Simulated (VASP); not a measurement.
# NiRh2S4 (Fd-3m) in VASP: relaxation of cell and atoms with r2SCAN

Aim: the relaxation of cell and atoms of NiRh2S4 with r2SCAN.

Everything below comes from runs of VASP 6.6.1. Logs are shortened: lines on timing, memory, paths and dates and some standing lists are left out, and cuts for length are marked.

**1. The cell of the first run**

Symmetry: Fd-3m, No. 227, cubic system. The conventional cell has a = 9.736 Å, b = 9.736 Å, c = 9.736 Å, α = 90.00°, β = 90.00°, γ = 90.00°. Within 2.9 Å of Ni (site symmetry -43m) lie 4 S at 2.20 Å. Rh (site symmetry -3m) has 6 S at 2.38 Å within 3.1 Å. S (site symmetry 3m) has 1 Ni at 2.20 Å and 3 Rh at 2.38 Å within 2.9 Å.

**2. Relaxation of cell and atoms, r2SCAN**

POSCAR

```
NiRh2S4
1.0
    0.0000000000      4.8677850000      4.8677850000
    4.8677850000      0.0000000000      4.8677850000
    4.8677850000      4.8677850000      0.0000000000
Ni Rh S
2 4 8
Direct
    0.2500000000      0.2500000000      0.2500000000
    0.0000000000      0.0000000000      0.0000000000
    0.1250000000      0.6250000000      0.6250000000
    0.6250000000      0.1250000000      0.6250000000
    0.6250000000      0.6250000000      0.1250000000
    0.6250000000      0.6250000000      0.6250000000
    0.8589450000      0.3803516700      0.3803516700
    0.3803516700      0.8589450000      0.3803516700
    0.3803516700      0.3803516700      0.8589450000
    0.3803516700      0.3803516700      0.3803516700
    0.3910550000      0.8696483300      0.8696483300
    0.8696483300      0.3910550000      0.8696483300
    0.8696483300      0.8696483300      0.3910550000
    0.8696483300      0.8696483300      0.8696483300
```

INCAR.step1

```
PREC = Accurate
ENCUT = 600
ISMEAR = 0
SIGMA = 0.1
LREAL = F
LASPH = T
NELM = 100
GGA = PE
ALGO = Normal
EDIFF = 1E-4
LWAVE = T
LCHARG = F
KPAR = 4
```

INCAR.step2

```
PREC = Accurate
ENCUT = 600
EDIFF = 1E-6
ISMEAR = 0
SIGMA = 0.1
LREAL = F
LASPH = T
NELM = 100
ALGO = Normal
ISIF = 3
LWAVE = F
LCHARG = F
METAGGA = R2SCAN
LMIXTAU = T
IBRION = 2
NSW = 80
EDIFFG = -0.005
ISTART = 1
KPAR = 4
```

KPOINTS

```
regular mesh
0
Gamma
  6 6 6
```

Potentials or basis: VASP PAW PBE potentials, release 64 (Ni, Rh_pv, S).

Started as:

```console
cat potpaw_PBE.64/Ni/POTCAR potpaw_PBE.64/Rh_pv/POTCAR potpaw_PBE.64/S/POTCAR > POTCAR
cp INCAR.step1 INCAR
mpirun -np 4 vasp_std > vasp.out
cp INCAR.step2 INCAR
mpirun -np 4 vasp_std > vasp.out
```

OUTCAR:

```text
PREC = Accurate
   ENCUT = 600
   EDIFF = 1E-6
   ISMEAR = 0
   LREAL = F
   LASPH = T
   NELM = 100
   ISIF = 3
   METAGGA = R2SCAN
   IBRION = 2
   NSW = 80
   EDIFFG = -0.005
   ISTART = 1

 ion  position               nearest neighbor table
   1  0.250  0.250  0.250-   7 2.20   8 2.20   9 2.20  10 2.20
   2  0.000  0.000  0.000-  11 2.20  12 2.20  13 2.20  14 2.20
   3  0.125  0.625  0.625-  10 2.38  14 2.38   8 2.38  12 2.38  13 2.38   9 2.38
   4  0.625  0.125  0.625-  10 2.38  14 2.38   7 2.38  11 2.38  13 2.38   9 2.38
   5  0.625  0.625  0.125-  10 2.38  14 2.38   7 2.38  11 2.38  12 2.38   8 2.38
   6  0.625  0.625  0.625-   7 2.38   8 2.38   9 2.38  11 2.38  12 2.38  13 2.38
   7  0.859  0.380  0.380-   1 2.20   6 2.38   5 2.38   4 2.38
   8  0.380  0.859  0.380-   1 2.20   6 2.38   5 2.38   3 2.38
   9  0.380  0.380  0.859-   1 2.20   6 2.38   4 2.38   3 2.38
  10  0.380  0.380  0.380-   1 2.20   3 2.38   4 2.38   5 2.38
  11  0.391  0.870  0.870-   2 2.20   6 2.38   5 2.38   4 2.38
  12  0.870  0.391  0.870-   2 2.20   6 2.38   5 2.38   3 2.38
  13  0.870  0.870  0.391-   2 2.20   6 2.38   4 2.38   3 2.38
  14  0.870  0.870  0.870-   2 2.20   3 2.38   4 2.38   5 2.38

  LATTYP: Found a face centered cubic cell.
 ALAT       =     9.7355700000

  Lattice vectors:

 A1 = (   0.0000000000,   4.8677850000,   4.8677850000)
 A2 = (   4.8677850000,   0.0000000000,   4.8677850000)
 A3 = (   4.8677850000,   4.8677850000,   0.0000000000)

Analysis of symmetry for initial positions (statically):
=====================================================================
 Subroutine PRICEL returns:
 Original cell was already a primitive cell.

 Routine SETGRP: Setting up the symmetry group for a
 face centered cubic supercell.

 Subroutine GETGRP returns: Found 48 space group operations
 (whereof 24 operations were pure point group operations)
 out of a pool of 48 trial point group operations.

The static configuration has the point symmetry T_d .
 The point group associated with its full space group is O_h .

Analysis of symmetry for dynamics (positions and initial velocities):
=====================================================================
 Subroutine PRICEL returns:
 Original cell was already a primitive cell.

 Routine SETGRP: Setting up the symmetry group for a
 face centered cubic supercell.

 Subroutine GETGRP returns: Found 48 space group operations
 (whereof 24 operations were pure point group operations)
 out of a pool of 48 trial point group operations.

The dynamic configuration has the point symmetry T_d .
 The point group associated with its full space group is O_h .

 Subroutine INISYM returns: Found 48 space group operations
 (whereof 24 operations are pure point group operations),
 and found     1 'primitive' translations

----------------------------------------------------------------------------------------

                                     Primitive cell

  volume of cell :     230.6876

  direct lattice vectors                    reciprocal lattice vectors
     0.000000000  4.867785000  4.867785000    -0.102716122  0.102716122  0.102716122
     4.867785000  0.000000000  4.867785000     0.102716122 -0.102716122  0.102716122
     4.867785000  4.867785000  0.000000000     0.102716122  0.102716122 -0.102716122

  length of vectors
     6.884087566  6.884087566  6.884087566     0.177909543  0.177909543  0.177909543

  position of ions in fractional coordinates (direct lattice)
     0.250000000  0.250000000  0.250000000
     0.000000000  0.000000000  0.000000000
     0.125000000  0.625000000  0.625000000
     0.625000000  0.125000000  0.625000000
     0.625000000  0.625000000  0.125000000
     0.625000000  0.625000000  0.625000000
     0.858945000  0.380351670  0.380351670
     0.380351670  0.858945000  0.380351670
     0.380351670  0.380351670  0.858945000
     0.380351670  0.380351670  0.380351670
     0.391055000  0.869648330  0.869648330
     0.869648330  0.391055000  0.869648330
     0.869648330  0.869648330  0.391055000
     0.869648330  0.869648330  0.869648330

  ion indices of the primitive-cell ions
   primitive index   ion index
                 1           1
                 2           2
                 3           3
                 4           4
                 5           5
                 6           6
                 7           7
                 8           8
                 9           9
                10          10
                11          11
                12          12
                13          13
                14          14

----------------------------------------------------------------------------------------

 KPOINTS: regular mesh

Automatic generation of k-mesh.
 Grid dimensions read from file:
 generate k-points for:    6    6    6

 Generating k-lattice:

  Cartesian coordinates                     Fractional coordinates (reciprocal lattice)
    -0.017119354  0.017119354  0.017119354     0.166666667  0.000000000  0.000000000
     0.017119354 -0.017119354  0.017119354     0.000000000  0.166666667  0.000000000
     0.017119354  0.017119354 -0.017119354     0.000000000  0.000000000  0.166666667

  Length of vectors
     0.029651590  0.029651590  0.029651590

  Shift w.r.t. Gamma in fractional coordinates (k-lattice)
     0.000000000  0.000000000  0.000000000

 Subroutine IBZKPT returns following result:
 ===========================================

 Found     16 irreducible k-points:

 Following reciprocal coordinates:
            Coordinates               Weight
  0.000000  0.000000  0.000000      1.000000
  0.166667  0.000000  0.000000      8.000000
  0.333333  0.000000  0.000000      8.000000
  0.500000  0.000000  0.000000      4.000000
  0.166667  0.166667  0.000000      6.000000
  0.333333  0.166667  0.000000     24.000000
[... 8 lines left out ...]
 -0.333333  0.333333  0.166667     24.000000
 -0.333333  0.500000  0.166667     12.000000
   k-points           NKPTS =     16   k-points in BZ     NKDIM =     16   number of bands    NBANDS=     76
   number of dos      NEDOS =    301   number of ions     NIONS =     14
   total plane-waves  NPLWV = 175616
   dimension x,y,z NGX =    56 NGY =   56 NGZ =   56
   dimension x,y,z NGXF=   112 NGYF=  112 NGZF=  112
   ions per type =               2   4   8
   NGX,Y,Z   is equivalent  to a cutoff of  13.52, 13.52, 13.52 a.u.
   NGXF,Y,Z  is equivalent  to a cutoff of  27.05, 27.05, 27.05 a.u.
 SYSTEM =  unknown system
   PREC   = accura    normal or accurate (medium, high low for compatibility)
   ISTART =      1    job   : 0-new  1-cont  2-samecut
   ICHARG =      0    charge: 1-file 2-atom 10-const
   ISPIN  =      1    spin polarized calculation?
   LNONCOLLINEAR =      F non collinear calculations
   LSORBIT =      F    spin-orbit coupling
   LASPH  =      T    aspherical Exc in radial PAW
   ENCUT  =  600.0 eV  44.10 Ry    6.64 a.u.  13.75 13.75 13.75*2*pi/ulx,y,z
   NELM   =    100;   NELMIN=  2; NELMDL=  0     # of ELM steps
   EDIFF  = 0.1E-05   stopping-criterion for ELM
   LREAL  =      F    real-space projection
   EDIFFG = -.5E-02   stopping-criterion for IOM
   NSW    =     80    number of steps for IOM
   IBRION =      2    ionic relax: 0-MD 1-quasi-New 2-CG
   NFREE  =      1    steps in history (QN), initial steepest desc. (CG)
   ISIF   =      3    stress and relaxation
   ISYM   =      2    0-nonsym 1-usesym 2-fastsym
   POTIM  = 0.5000    time-step for ionic-motion
   TEBEG  =    0.0;   TEEND  =   0.0 temperature during run
   PSTRESS=    0.0 pullay stress
   NELECT =     128.0000    total number of electrons
   NUPDOWN=      -1.0000    fix difference up-down
   EMIN   =  10.00;   EMAX   =-10.00  energy-range for DOS
   EFERMI =   0.00;   METHOD = LEGACY
   ISMEAR =     0;   SIGMA  =   0.10  broadening in eV -4-tet -1-fermi 0-gaus
   EFERMI_NEDOS =   21; number of points for ismear=-14 and -15
   IALGO  =     38    algorithm
   IMIX   =      4    mixing-type and parameters
     AMIX     =   0.40;   BMIX     =  1.00
     AMIX_MAG =   1.60;   BMIX_MAG =  1.00
  volume/ion in A,a.u.               =      16.48       111.20
  Fermi-wavevector in a.u.,A,eV,Ry     =   1.345251  2.542156 24.622479  1.809701
  Thomas-Fermi vector in A             =   2.473179
   LORBIT       =      0    0 simple, 1 ext, 2 COOP (PROOUT), +10 PAW based schemes
   METAGGA = R2SCAN    functional components
   LHFCALC =     F    Hartree Fock is set to
   AEXX    =    0.0000 exact exchange contribution
   IVDW    =     0    specifies the selected vdW correction
   LEPSILON=     F    determine dielectric tensor
   LRPA    =     F    only Hartree local field effects (RPA)
 conjugate gradient relaxation of ions
 non-spin polarized calculation
 Gauss-broadening in eV      SIGMA  =   0.10
  energy-cutoff  :      600.00
  volume of cell :      230.69
 maximum number of plane-waves:      7768
   NGX = 27   NGY = 27   NGZ = 27

--------------------------------------- Ionic step        1  -------------------------------------------

 number of electron     128.0000015 magnetization

 Free energy of the ion-electron system (eV)
  ---------------------------------------------------
  ext. energy  EPLUGINS =         0.00000000
  ---------------------------------------------------
  free energy    TOTEN  =      -192.74610316 eV

  energy without entropy =     -192.71491523  energy(sigma->0) =     -192.73050919

------------------------ aborting loop because EDIFF is reached ----------------------------------------

  FORCE on cell =-STRESS in cart. coord.  units (eV):
  Direction    XX          YY          ZZ          XY          YZ          ZX
  --------------------------------------------------------------------------------------
  -------------------------------------------------------------------------------------
  Total       -4.0883403     -4.0883403     -4.0883403      0.0000000     -0.0000000      0.0000000
  in kB      -28.3944498    -28.3944498    -28.3944498      0.0000000     -0.0000000      0.0000000
  external PRESSURE =     -28.3944498 kB  Pullay stress =       0.0000000 kB
[... 369 lines left out ...]
  energy  without entropy=     -192.7608830148  energy(sigma->0) =     -192.77555505

--------------------------------------- Ionic step        9  -------------------------------------------

 number of electron     128.0000006 magnetization

 Free energy of the ion-electron system (eV)
  ---------------------------------------------------
  ext. energy  EPLUGINS =         0.00000000
  ---------------------------------------------------
  free energy    TOTEN  =      -192.79024342 eV

  energy without entropy =     -192.76093794  energy(sigma->0) =     -192.77559068

 E-fermi :   7.3055     XC(G=0): -11.9586

 val. band max:        7.2834353843   @ k =   0.5000   0.0000   0.0000
 cond. band min:       7.3179426229   @ k =   0.5000   0.3333   0.0000
 fundamental gap:      0.0345072387
 Fermi energy:         7.3055214770

 k-point     1 :       0.0000    0.0000    0.0000
  band No.  band energies     occupation
      1     -40.8154      2.00000
      2     -40.8154      2.00000
      3     -40.8154      2.00000
      4     -40.8126      2.00000
      5     -40.8126      2.00000
      6     -40.7950      2.00000
[... 1294 lines left out ...]
  FREE ENERGIE OF THE ION-ELECTRON SYSTEM (eV)
  ---------------------------------------------------
  free  energy   TOTEN  =      -192.7902434195 eV

  energy  without entropy=     -192.7609379394  energy(sigma->0) =     -192.77559068

 reached required accuracy - stopping structural energy minimisation
```

Run time: 27 min. Hardware: 4 MPI ranks of Intel Xeon 6975P-C (Granite Rapids), shared host; peak memory 0.69 GiB.

What came out:

* Free energy: -192.7902 eV
* Relaxed volume: 16.12 Å³/atom
* Relaxed cell: a = 6.834 Å, b = 6.834 Å, c = 6.834 Å, α = 60.00°, β = 60.00°, γ = 60.00°
* Space group after relaxing (to 0.1 Å): Fd-3m (No. 227)
* Energy gained by relaxing: 3.2 meV/atom
* Ionic steps: 9
* Pressure after relaxing: 0.0 GPa
* Band gap on the k mesh: zero (bands 64 and 65 overlap by 0.55 eV)

The path:
```
step  energy change (eV)  largest force (eV/Å)  pressure (GPa)  volume (Å³)
   1              0.0000                0.0314           -2.84       230.69
   2              0.0147                0.2930            3.54       221.07
   3             -0.0410                0.1131           -0.05       226.17
   4             -0.0410                0.1159            0.01       226.08
   5             -0.0439                0.0336            0.05       225.76
   6             -0.0441                0.0011            0.05       225.63
   7             -0.0441                0.0034            0.05       225.64
   8             -0.0441                0.0025           -0.06       225.81
   9             -0.0441                0.0008           -0.01       225.72
```

Final structure:
```
Ni Rh S
1.0
     0.00000    4.83257    4.83257
     4.83257    0.00000    4.83257
     4.83257    4.83257    0.00000
Ni Rh S
2 4 8
Direct
  0.25000 0.25000 0.25000
  0.00000 0.00000 0.00000
  0.12500 0.62500 0.62500
  0.62500 0.12500 0.62500
  0.62500 0.62500 0.12500
  0.62500 0.62500 0.62500
  0.86003 0.37999 0.37999
  0.37999 0.86003 0.37999
  0.37999 0.37999 0.86003
  0.37999 0.37999 0.37999
  0.38997 0.87001 0.87001
  0.87001 0.38997 0.87001
  0.87001 0.87001 0.38997
  0.87001 0.87001 0.87001
```

Levels at points of the mesh, in eV from the Fermi level:
```csv
k point,band 61,band 62,band 63,band 64,band 65,band 66,band 67,band 68
"(0.00, 0.00, 0.00)",-1.11,-1.11,-1.11,0.40,0.40,0.40,2.56,2.56
"(0.50, 0.00, 0.00)",-0.62,-0.30,-0.30,-0.14,-0.14,-0.02,1.80,1.82
"(0.50, 0.50, 0.00)",-0.33,-0.33,-0.03,-0.03,0.14,0.14,1.16,1.16
```

Caveat: the PAW data sets were made with another functional, which shifts forces and pressure a little; the run has no spin polarisation.

The gap in the log of VASP goes by the Fermi energy; the results here count the filled bands.